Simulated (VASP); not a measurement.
# LuAs (Fm-3m) in VASP: a series of runs, part 2 of 2

VASP 6.6.1.

## (3) Relaxation of cell and atoms, PBEsol

The input, INCAR:

```
SYSTEM = LuAs
PREC = Accurate
ENCUT = 600
EDIFF = 1E-6
ISMEAR = 1
SIGMA = 0.15
LREAL = .FALSE.
LASPH = .TRUE.
NELM = 100
ALGO = Normal
ISIF = 3
LWAVE = .FALSE.
LCHARG = .FALSE.
GGA = PS
IBRION = 2
NSW = 80
EDIFFG = -0.001
```

The input, KPOINTS:

```
Automatic mesh
0
G
  12 12 12
  0 0 0
```

The input, POSCAR:

```
LuAs
1.0
    0.0000000000      2.8033325928      2.8033325928
    2.8033325928      0.0000000000      2.8033325928
    2.8033325928      2.8033325928      0.0000000000
Lu As
1 1
Direct
    0.5000000000      0.5000000000      0.5000000000
    0.0000000000      0.0000000000      0.0000000000
```

Potentials or basis: VASP PAW PBE potentials, release 64 (Lu, As).

Command:

```bash
$ cat potpaw_PBE.64/Lu/POTCAR potpaw_PBE.64/As/POTCAR > POTCAR
$ mpirun -np 1 vasp_std > vasp.out
```

OUTCAR:

```text
SYSTEM = LuAs
   PREC = Accurate
   ENCUT = 600
   EDIFF = 1E-6
   ISMEAR = 1
   LREAL = .FALSE.
   LASPH = .TRUE.
   NELM = 100
   ISIF = 3
   GGA = PS
   IBRION = 2
   NSW = 80
   EDIFFG = -0.001

 ion  position               nearest neighbor table
   1  0.500  0.500  0.500-   2 2.80   2 2.80   2 2.80   2 2.80   2 2.80   2 2.80
   2  0.000  0.000  0.000-   1 2.80   1 2.80   1 2.80   1 2.80   1 2.80   1 2.80

  LATTYP: Found a face centered cubic cell.
 ALAT       =     5.6066651856

  Lattice vectors:

 A1 = (   0.0000000000,   2.8033325928,   2.8033325928)
 A2 = (   2.8033325928,   0.0000000000,   2.8033325928)
 A3 = (   2.8033325928,   2.8033325928,   0.0000000000)

Analysis of symmetry for initial positions (statically):
=====================================================================
 Subroutine PRICEL returns:
 Original cell was already a primitive cell.

 Routine SETGRP: Setting up the symmetry group for a
 face centered cubic supercell.

 Subroutine GETGRP returns: Found 48 space group operations
 (whereof 48 operations were pure point group operations)
 out of a pool of 48 trial point group operations.

The static configuration has the point symmetry O_h .

Analysis of symmetry for dynamics (positions and initial velocities):
[... 264 lines left out ...]
  energy  without entropy=      -12.9836773296  energy(sigma->0) =      -12.98344876

[... ionic steps 4 to 12 ...]

--------------------------------------- Ionic step       13  -------------------------------------------

 number of electron      29.9999997 magnetization

------------------------ aborting loop because EDIFF is reached ----------------------------------------
[... 67 lines left out ...]
--------------------------------------- Ionic step       15  -------------------------------------------

 number of electron      29.9999997 magnetization

 Free energy of the ion-electron system (eV)
  ---------------------------------------------------
  ext. energy  EPLUGINS =         0.00000000
  ---------------------------------------------------
  free energy    TOTEN  =       -12.98333559 eV

  energy without entropy =      -12.98367745  energy(sigma->0) =      -12.98344954

 E-fermi :   3.7526     XC(G=0): -11.0598

 val. band max:        3.7221466331   @ k =   0.5000   0.4167   0.0000
 cond. band min:       3.8808174846   @ k =   0.4167   0.3333   0.0000
 fundamental gap:      0.1586708515
 Fermi energy:         3.7526304047

 k-point     1 :       0.0000    0.0000    0.0000
  band No.  band energies     occupation
      1     -52.1928      2.00000
      2     -22.8342      2.00000
      3     -22.8342      2.00000
      4     -22.8342      2.00000
      5      -7.9493      2.00000
      6      -0.9930      2.00000
[... 505 lines left out ...]
      6      -1.0895      2.00000
[... 11 lines left out ...]
     18       7.7730      0.00000
     19       9.4197      0.00000

 [... further k-points ...]

------------------------ aborting loop because EDIFF is reached ----------------------------------------

  FORCE on cell =-STRESS in cart. coord.  units (eV):
  Direction    XX          YY          ZZ          XY          YZ          ZX
  --------------------------------------------------------------------------------------
  -------------------------------------------------------------------------------------
  Total       -0.0006221     -0.0006221     -0.0006221      0.0000000      0.0000000      0.0000000
  in kB       -0.0224628     -0.0224628     -0.0224628      0.0000000      0.0000000      0.0000000
  external PRESSURE =      -0.0224628 kB  Pullay stress =       0.0000000 kB
[... 17 lines left out ...]
  FREE ENERGIE OF THE ION-ELECTRON SYSTEM (eV)
  ---------------------------------------------------
  free  energy   TOTEN  =       -12.9833355907 eV

  energy  without entropy=      -12.9836774492  energy(sigma->0) =      -12.98344954

 reached required accuracy - stopping structural energy minimisation
```

OSZICAR:

```text
N       E                     dE             d eps       ncg     rms          rms(c)
DAV:   1     0.138753549004E+03    0.13875E+03   -0.13926E+04  3443   0.537E+03
DAV:   2     0.651048955658E+00   -0.13810E+03   -0.13368E+03  2803   0.480E+02
DAV:   3    -0.127784749337E+02   -0.13430E+02   -0.13243E+02  4149   0.962E+01
DAV:   4    -0.133784255787E+02   -0.59995E+00   -0.59244E+00  4066   0.158E+01
[... 103 lines left out ...]
DAV:   1    -0.129833357942E+02    0.23649E-06   -0.35677E-06  2963   0.266E-02    0.286E-03
DAV:   2    -0.129833356509E+02    0.14334E-06   -0.52726E-07  1414   0.204E-02
  14 F= -.12983336E+02 E0= -.12983450E+02  d E =-.743340E-06
       N       E                     dE             d eps       ncg     rms          rms(c)
DAV:   1    -0.129833355924E+02    0.20184E-06   -0.27618E-07  1422   0.836E-03    0.480E-04
DAV:   2    -0.129833355907E+02    0.16835E-08   -0.14696E-07  1377   0.630E-03
  15 F= -.12983336E+02 E0= -.12983450E+02  d E =-.683157E-06
```

CONTCAR:

```text
LuAs
   1.00000000000000
    -0.0000000000000000    2.8098731959959053    2.8098731959959053
     2.8098731959959053    0.0000000000000000    2.8098731959959053
     2.8098731959959053    2.8098731959959053    0.0000000000000000
  Lu              As
     1     1
Direct
     0.5000000000000000    0.5000000000000000    0.5000000000000000
     0.0000000000000000    0.0000000000000000    0.0000000000000000

  0.00000000E+00  0.00000000E+00  0.00000000E+00
  0.00000000E+00  0.00000000E+00  0.00000000E+00
```

Wall time 14 min (1 thread of AMD EPYC 7R43 (Zen 3), shared host); peak memory 0.21 GiB.

What came out:

| Item | Value |
| --- | --- |
| Free energy | -12.9833 eV |
| Relaxed volume | 22.19 Å³/atom |
| Relaxed cell | a = 3.974 Å, b = 3.974 Å, c = 3.974 Å, α = 60.00°, β = 60.00°, γ = 60.00° |
| Space group after relaxing (to 0.1 Å) | Fm-3m (No. 225) |
| Energy gained by relaxing | 0.3 meV/atom |
| Ionic steps | 15 |
| Pressure after relaxing | 0.0 GPa |
| Band gap on the k mesh | zero (bands 15 and 16 overlap by 1.36 eV) |

Step by step:
```
step  energy change (eV)  largest force (eV/Å)  pressure (GPa)  volume (Å³)
   1              0.0000                0.0000            0.64        44.06
   2             -0.0002                0.0000           -0.43        44.63
   3             -0.0006                0.0000            0.02        44.35
   4             -0.0006                0.0000            0.05        44.37
   5             -0.0005                0.0000           -0.16        44.50
   6             -0.0006                0.0000           -0.12        44.40
   7             -0.0006                0.0000           -0.04        44.38
   8             -0.0006                0.0000            0.01        44.34
   9             -0.0006                0.0000            0.10        44.35
  10             -0.0006                0.0000            0.02        44.37
  11             -0.0006                0.0000           -0.05        44.37
  12             -0.0006                0.0000            0.07        44.37
  13             -0.0006                0.0000           -0.07        44.37
  14             -0.0006                0.0000            0.02        44.37
  15             -0.0006                0.0000            0.00        44.37
```

Final structure:
```
CELL_PARAMETERS angstrom
0.00000 2.80987 2.80987
2.80987 0.00000 2.80987
2.80987 2.80987 0.00000
ATOMIC_POSITIONS crystal
Lu 0.50000 0.50000 0.50000
As 0.00000 0.00000 0.00000
```

Levels at points of the mesh, in eV from the Fermi level:
```
           k point  band 12  band 13  band 14  band 15  band 16  band 17  band 18  band 19
(0.00, 0.00, 0.00)    -4.65     0.72     0.72     0.72     1.48     1.48     1.48     2.44
(0.50, 0.00, 0.00)    -4.65    -4.64    -2.16    -2.16     3.80     4.26     4.26     4.31
(0.50, 0.50, 0.00)    -4.67    -3.33    -0.82    -0.82    -0.63     3.00     3.67     5.20
```

Caveat: the PAW data sets were made with another functional, which shifts forces and pressure a little; spin-orbit coupling is left out, which moves the levels of the heavy elements.

The gap in the log of VASP goes by the Fermi energy; the results here count the filled bands.